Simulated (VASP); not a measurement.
# GdRh (Pm-3m) in VASP: single point with r2SCAN

Aim: the single point of GdRh with r2SCAN.

All numbers are computed with VASP 6.6.1; they aren't measurements. Logs are shortened: lines on timing, memory, paths and dates and some standing lists are left out, and cuts for length are marked.

## 1. The crystal as given

The structure is cubic, space group Pm-3m (No. 221). The conventional cell has a = 3.459 Å, b = 3.459 Å, c = 3.459 Å, α = 90.00°, β = 90.00°, γ = 90.00°. Around Gd (site symmetry m-3m) lie 8 Rh at 3.00 Å. Around Rh (site symmetry m-3m) lie 8 Gd at 3.00 Å.

## 2. Single point, r2SCAN, collinear spin, twin_end start

Contents of POSCAR:

```
GdRh
1.0
    3.4587725600      0.0000000000      0.0000000000
    0.0000000000      3.4587725600      0.0000000000
    0.0000000000      0.0000000000      3.4587725600
Gd Rh
1 1
Direct
    0.0000000000      0.0000000000      0.0000000000
    0.5000000000      0.5000000000      0.5000000000
```

Contents of INCAR.step1:

```
SYSTEM = GdRh
PREC     = Accurate       ! precision mode
ENCUT    = 520            ! plane-wave cutoff, eV
ISMEAR   = -1             ! smearing method
SIGMA    = 0.1            ! smearing width, eV
LREAL    = .FALSE.        ! projectors in reciprocal space
LASPH    = .TRUE.         ! aspherical terms in the spheres
NELM     = 150            ! most SCF steps
ISPIN    = 2              ! spin polarisation
MAGMOM   = 7.79 -0.32     ! initial moments
LMAXMIX  = 6              ! l up to which the mixer works
NBANDS   = 28             ! bands
GGA      = PE             ! functional
ALGO     = Normal         ! electronic algorithm
EDIFF    = 1E-4           ! SCF threshold, eV
LWAVE    = .TRUE.         ! write WAVECAR
LCHARG   = .FALSE.        ! write CHGCAR
```

Contents of INCAR.step2:

```
SYSTEM = GdRh
PREC     = Accurate       ! precision mode
ENCUT    = 520            ! plane-wave cutoff, eV
EDIFF    = 1E-7           ! SCF threshold, eV
ISMEAR   = -1             ! smearing method
SIGMA    = 0.1            ! smearing width, eV
LREAL    = .FALSE.        ! projectors in reciprocal space
LASPH    = .TRUE.         ! aspherical terms in the spheres
NELM     = 150            ! most SCF steps
ALGO     = Normal         ! electronic algorithm
ISIF     = 2              ! what is computed and relaxed
LWAVE    = .FALSE.        ! write WAVECAR
LCHARG   = .FALSE.        ! write CHGCAR
ISPIN    = 2              ! spin polarisation
MAGMOM   = 7.79 -0.32     ! initial moments
LORBIT   = 11             ! projections on sites
LMAXMIX  = 6              ! l up to which the mixer works
METAGGA  = R2SCAN         ! meta-GGA
LMIXTAU  = .TRUE.       
NBANDS   = 28             ! bands
ISTART   = 1
```

Contents of KPOINTS:

```
regular mesh
0
G
  7 7 7
  0 0 0
```

Potentials or basis: VASP PAW PBE potentials, release 64 (Gd, Rh_pv).

Launch:

```console
cat potpaw_PBE.64/Gd/POTCAR potpaw_PBE.64/Rh_pv/POTCAR > POTCAR
cp INCAR.step1 INCAR
mpirun -np 1 vasp_std > vasp.out
cp INCAR.step2 INCAR
mpirun -np 1 vasp_std > vasp.out
```

OUTCAR:

```text
SYSTEM = GdRh
   PREC = Accurate
   ENCUT = 520
   EDIFF = 1E-7
   ISMEAR = -1
   LREAL = .FALSE.
   LASPH = .TRUE.
   NELM = 150
   ISIF = 2
   ISPIN = 2
   LORBIT = 11
   METAGGA = R2SCAN
   ISTART = 1

 ion  position               nearest neighbor table
   1  0.000  0.000  0.000-   2 3.00   2 3.00   2 3.00   2 3.00   2 3.00   2 3.00   2 3.00   2 3.00

   2  0.500  0.500  0.500-   1 3.00   1 3.00   1 3.00   1 3.00   1 3.00   1 3.00   1 3.00   1 3.00

  LATTYP: Found a simple cubic cell.
 ALAT       =     3.4587725600

  Lattice vectors:

 A1 = (   3.4587725600,   0.0000000000,   0.0000000000)
 A2 = (   0.0000000000,   3.4587725600,   0.0000000000)
 A3 = (   0.0000000000,   0.0000000000,   3.4587725600)

Analysis of symmetry for initial positions (statically):
=====================================================================
 Subroutine PRICEL returns:
 Original cell was already a primitive cell.

 Routine SETGRP: Setting up the symmetry group for a
 simple cubic supercell.

 Subroutine GETGRP returns: Found 48 space group operations
[... 9 lines left out ...]

 Routine SETGRP: Setting up the symmetry group for a
 simple cubic supercell.

 Subroutine GETGRP returns: Found 48 space group operations
 (whereof 48 operations were pure point group operations)
 out of a pool of 48 trial point group operations.

The dynamic configuration has the point symmetry O_h .

Analysis of structural, dynamic, and magnetic symmetry:
=====================================================================
 Subroutine PRICEL returns:
 Original cell was already a primitive cell.

 Routine SETGRP: Setting up the symmetry group for a
 simple cubic supercell.

 Subroutine GETGRP returns: Found 48 space group operations
 (whereof 48 operations were pure point group operations)
 out of a pool of 48 trial point group operations.

The overall configuration has the point symmetry O_h .

 Subroutine INISYM returns: Found 48 space group operations
[... 5 lines left out ...]
                                     Primitive cell

  volume of cell :      41.3777

  direct lattice vectors                    reciprocal lattice vectors
     3.458772560  0.000000000  0.000000000     0.289119907  0.000000000  0.000000000
     0.000000000  3.458772560  0.000000000     0.000000000  0.289119907  0.000000000
     0.000000000  0.000000000  3.458772560     0.000000000  0.000000000  0.289119907

  length of vectors
     3.458772560  3.458772560  3.458772560     0.289119907  0.289119907  0.289119907

  position of ions in fractional coordinates (direct lattice)
     0.000000000  0.000000000  0.000000000
     0.500000000  0.500000000  0.500000000

  ion indices of the primitive-cell ions
   primitive index   ion index
                 1           1
                 2           2

----------------------------------------------------------------------------------------

 KPOINTS: regular mesh

Automatic generation of k-mesh.
 Grid dimensions read from file:
 generate k-points for:    7    7    7

 Generating k-lattice:

  Cartesian coordinates                     Fractional coordinates (reciprocal lattice)
     0.041302844  0.000000000  0.000000000     0.142857143  0.000000000  0.000000000
     0.000000000  0.041302844  0.000000000     0.000000000  0.142857143  0.000000000
     0.000000000  0.000000000  0.041302844     0.000000000  0.000000000  0.142857143

  Length of vectors
     0.041302844  0.041302844  0.041302844

  Shift w.r.t. Gamma in fractional coordinates (k-lattice)
     0.000000000  0.000000000  0.000000000

 Subroutine IBZKPT returns following result:
 ===========================================

 Found     20 irreducible k-points:

 Following reciprocal coordinates:
            Coordinates               Weight
  0.000000  0.000000  0.000000      1.000000
  0.142857  0.000000  0.000000      6.000000
  0.285714  0.000000  0.000000      6.000000
  0.428571  0.000000  0.000000      6.000000
  0.142857  0.142857  0.000000     12.000000
  0.285714  0.142857  0.000000     24.000000
[... 12 lines left out ...]
  0.428571  0.428571  0.285714     24.000000
  0.428571  0.428571  0.428571      8.000000
   k-points           NKPTS =     20   k-points in BZ     NKDIM =     20   number of bands    NBANDS=     28
   number of dos      NEDOS =    301   number of ions     NIONS =      2
   total plane-waves  NPLWV =  21952
   dimension x,y,z NGX =    28 NGY =   28 NGZ =   28
   dimension x,y,z NGXF=    56 NGYF=   56 NGZF=   56
   ions per type =               1   1
   NGX,Y,Z   is equivalent  to a cutoff of  13.46, 13.46, 13.46 a.u.
   NGXF,Y,Z  is equivalent  to a cutoff of  26.92, 26.92, 26.92 a.u.
 SYSTEM =  GdRh
   PREC   = accura    normal or accurate (medium, high low for compatibility)
   ISTART =      1    job   : 0-new  1-cont  2-samecut
   ICHARG =      0    charge: 1-file 2-atom 10-const
   ISPIN  =      2    spin polarized calculation?
   LNONCOLLINEAR =      F non collinear calculations
   LSORBIT =      F    spin-orbit coupling
   LASPH  =      T    aspherical Exc in radial PAW
   ENCUT  =  520.0 eV  38.22 Ry    6.18 a.u.   6.43  6.43  6.43*2*pi/ulx,y,z
   NELM   =    150;   NELMIN=  2; NELMDL=  0     # of ELM steps
   EDIFF  = 0.1E-06   stopping-criterion for ELM
   LREAL  =      F    real-space projection
   EDIFFG = 0.1E-05   stopping-criterion for IOM
   NSW    =      0    number of steps for IOM
   IBRION =     -1    ionic relax: 0-MD 1-quasi-New 2-CG
   NFREE  =      0    steps in history (QN), initial steepest desc. (CG)
   ISIF   =      2    stress and relaxation
   ISYM   =      2    0-nonsym 1-usesym 2-fastsym
   POTIM  = 0.5000    time-step for ionic-motion
   TEBEG  =    0.0;   TEEND  =   0.0 temperature during run
   PSTRESS=    0.0 pullay stress
   NELECT =      33.0000    total number of electrons
   NUPDOWN=      -1.0000    fix difference up-down
   EMIN   =  10.00;   EMAX   =-10.00  energy-range for DOS
   EFERMI =   0.00;   METHOD = LEGACY
   ISMEAR =    -1;   SIGMA  =   0.10  broadening in eV -4-tet -1-fermi 0-gaus
   EFERMI_NEDOS =   21; number of points for ismear=-14 and -15
   IALGO  =     38    algorithm
   IMIX   =      4    mixing-type and parameters
     AMIX     =   0.40;   BMIX     =  1.00
     AMIX_MAG =   1.60;   BMIX_MAG =  1.00
  volume/ion in A,a.u.               =      20.69       139.62
  Fermi-wavevector in a.u.,A,eV,Ry     =   1.518183  2.868950 31.359793  2.304880
  Thomas-Fermi vector in A             =   2.627338
   LORBIT       =     11    0 simple, 1 ext, 2 COOP (PROOUT), +10 PAW based schemes
   METAGGA = R2SCAN    functional components
   LHFCALC =     F    Hartree Fock is set to
   AEXX    =    0.0000 exact exchange contribution
   IVDW    =     0    specifies the selected vdW correction
   LEPSILON=     F    determine dielectric tensor
   LRPA    =     F    only Hartree local field effects (RPA)
 spin polarized calculation
  energy-cutoff  :      520.00
  volume of cell :       41.38
 maximum number of plane-waves:      1141
 NGX is ok and might be reduce to    28
   NGX = 13   NGY = 13   NGZ = 13

 number of electron      32.9999995 magnetization       6.9988850

 Free energy of the ion-electron system (eV)
  ---------------------------------------------------
  ext. energy  EPLUGINS =         0.00000000
  ---------------------------------------------------
  free energy    TOTEN  =       -66.84633112 eV

  energy without entropy =      -66.82534882  energy(sigma->0) =      -66.83583997

 E-fermi :   6.2697     XC(G=0): -12.7515

 val. band max:        6.2453345255   @ k =   0.4286   0.4286   0.4286
 cond. band min:       6.2699799184   @ k =   0.4286   0.4286   0.0000
 fundamental gap:      0.0246453929
 Fermi energy:         6.2697268719

 spin component 1

 k-point     1 :       0.0000    0.0000    0.0000
  band No.  band energies     occupation
      1     -40.8755      1.00000
      2     -40.8755      1.00000
      3     -40.8755      1.00000
      4     -40.4078      1.00000
      5     -16.8705      1.00000
      6     -16.8705      1.00000
[... 20 lines left out ...]
     27      14.7066      0.00000
     28      14.7066      0.00000

 k-point     2 :       0.1429    0.0000    0.0000
  band No.  band energies     occupation
      1     -40.8933      1.00000
      2     -40.8750      1.00000
      3     -40.8750      1.00000
      4     -40.3878      1.00000
      5     -16.9883      1.00000
      6     -16.8639      1.00000
[... 20 lines left out ...]
     27      16.3323      0.00000
     28      16.3323      0.00000

 k-point     3 :       0.2857    0.0000    0.0000
  band No.  band energies     occupation
      1     -40.9294      1.00000
      2     -40.8738      1.00000
      3     -40.8738      1.00000
      4     -40.3469      1.00000
      5     -17.2430      1.00000
      6     -16.8491      1.00000
[... 491 lines left out ...]
      2     -40.8992      1.00000
      3     -40.8883      1.00000
      4     -40.3156      1.00000
      5     -17.3066      1.00000
      6     -17.3047      1.00000
[... 20 lines left out ...]
     27      15.2408      0.00000
     28      17.2859      0.00000

 k-point    20 :       0.4286    0.4286    0.4286
  band No.  band energies     occupation
      1     -40.8985      1.00000
      2     -40.8980      1.00000
      3     -40.8980      1.00000
      4     -40.3054      1.00000
      5     -17.2920      1.00000
      6     -17.2920      1.00000
[... 20 lines left out ...]
     27      16.5817      0.00000
     28      16.5817      0.00000
 Fermi energy:         6.2697268719

 spin component 2

 k-point     1 :       0.0000    0.0000    0.0000
  band No.  band energies     occupation
      1     -41.1824      1.00000
      2     -41.1824      1.00000
      3     -41.1824      1.00000
      4     -36.6513      1.00000
      5     -14.2528      1.00000
      6     -14.2528      1.00000
[... 20 lines left out ...]
     27      15.4959      0.00000
     28      15.4959      0.00000

 k-point     2 :       0.1429    0.0000    0.0000
  band No.  band energies     occupation
      1     -41.1889      1.00000
      2     -41.1819      1.00000
      3     -41.1819      1.00000
      4     -36.6400      1.00000
      5     -14.4039      1.00000
      6     -14.2446      1.00000
[... 20 lines left out ...]
     27      17.2473      0.00000
     28      17.2473      0.00000

 k-point     3 :       0.2857    0.0000    0.0000
  band No.  band energies     occupation
      1     -41.2036      1.00000
      2     -41.1808      1.00000
      3     -41.1808      1.00000
      4     -36.6146      1.00000
      5     -14.7269      1.00000
      6     -14.2264      1.00000
[... 492 lines left out ...]
      3     -41.1947      1.00000
      4     -36.5321      1.00000
      5     -14.7930      1.00000
      6     -14.7903      1.00000
[... 20 lines left out ...]
     27      16.5675      0.00000
     28      18.7937      0.00000

 k-point    20 :       0.4286    0.4286    0.4286
  band No.  band energies     occupation
      1     -41.2043      1.00000
      2     -41.2041      1.00000
      3     -41.2041      1.00000
      4     -36.5165      1.00000
      5     -14.7746      1.00000
      6     -14.7746      1.00000
[... 20 lines left out ...]
     27      17.9214      0.00000
     28      17.9214      0.00000

------------------------ aborting loop because EDIFF is reached ----------------------------------------

  FORCE on cell =-STRESS in cart. coord.  units (eV):
  Direction    XX          YY          ZZ          XY          YZ          ZX
  --------------------------------------------------------------------------------------
  -------------------------------------------------------------------------------------
  Total       -0.3163576     -0.3163576     -0.3163576     -0.0000000      0.0000000     -0.0000000
  in kB      -12.2496266    -12.2496266    -12.2496266     -0.0000000      0.0000000     -0.0000000
  external PRESSURE =     -12.2496266 kB  Pullay stress =       0.0000000 kB

 VOLUME and BASIS-vectors are now :
 -----------------------------------------------------------------------------
  energy-cutoff  :      520.00
  volume of cell :       41.38
      direct lattice vectors                 reciprocal lattice vectors
     3.458772560  0.000000000  0.000000000     0.289119907  0.000000000  0.000000000
     0.000000000  3.458772560  0.000000000     0.000000000  0.289119907  0.000000000
     0.000000000  0.000000000  3.458772560     0.000000000  0.000000000  0.289119907

 POSITION                                       TOTAL-FORCE (eV/Angst)
 -----------------------------------------------------------------------------------
      0.00000      0.00000      0.00000         0.000000      0.000000      0.000000
      1.72939      1.72939      1.72939         0.000000      0.000000      0.000000
 -----------------------------------------------------------------------------------
    total drift:                               -0.000000      0.000000      0.000000

  FREE ENERGIE OF THE ION-ELECTRON SYSTEM (eV)
  ---------------------------------------------------
  free  energy   TOTEN  =       -66.8463311163 eV

  energy  without entropy=      -66.8253488221  energy(sigma->0) =      -66.83583997

 total charge

# of ion       s       p       d       f       tot
--------------------------------------------------
    1        2.072   5.642   0.555   6.976  15.245
    2        0.441   6.131   7.299   0.000  13.871
--------------------------------------------------
tot          2.513  11.773   7.854   6.976  29.116

 magnetization (x)

# of ion       s       p       d       f       tot
--------------------------------------------------
    1        0.002  -0.116   0.108   6.855   6.849
    2       -0.024   0.022  -0.288   0.000  -0.290
--------------------------------------------------
tot         -0.021  -0.094  -0.180   6.855   6.559
```

Wall time 1.9 min (1 thread of Intel Xeon 6975P-C (Granite Rapids), shared host); peak memory 0.22 GiB.

What came out:

| Property | Result |
| --- | --- |
| Free energy | -66.8463 eV |
| Pressure | -1.2 GPa |
| Band gap on the k mesh | none (metal or under the smearing width) |
| Net moment | 7.00 μB per cell |
| Site moments | Gd +6.85; Rh -0.29 μB |
| Valence electrons inside the program's atomic spheres | Gd 15.24; Rh 13.87 |

Levels at points of the mesh, in eV from the Fermi level:
Spin up:
```
           k point  band 18  band 19  band 20  band 21  band 22  band 23
(0.00, 0.00, 0.00)    -1.71    -1.71    -1.71     2.12     2.12     6.00
```
Spin down:
| k point | band 11 | band 12 | band 13 | band 14 | band 15 | band 16 |
| --- | --- | --- | --- | --- | --- | --- |
| (0.00, 0.00, 0.00) | -1.83 | -1.83 | -1.83 | 1.97 | 1.97 | 1.97 |

Caveat: the PAW data sets were made with another functional, which shifts forces and pressure a little; spin-orbit coupling is left out, which moves the levels of the heavy elements; without U or exact exchange the f levels are misplaced, which can shift volumes.
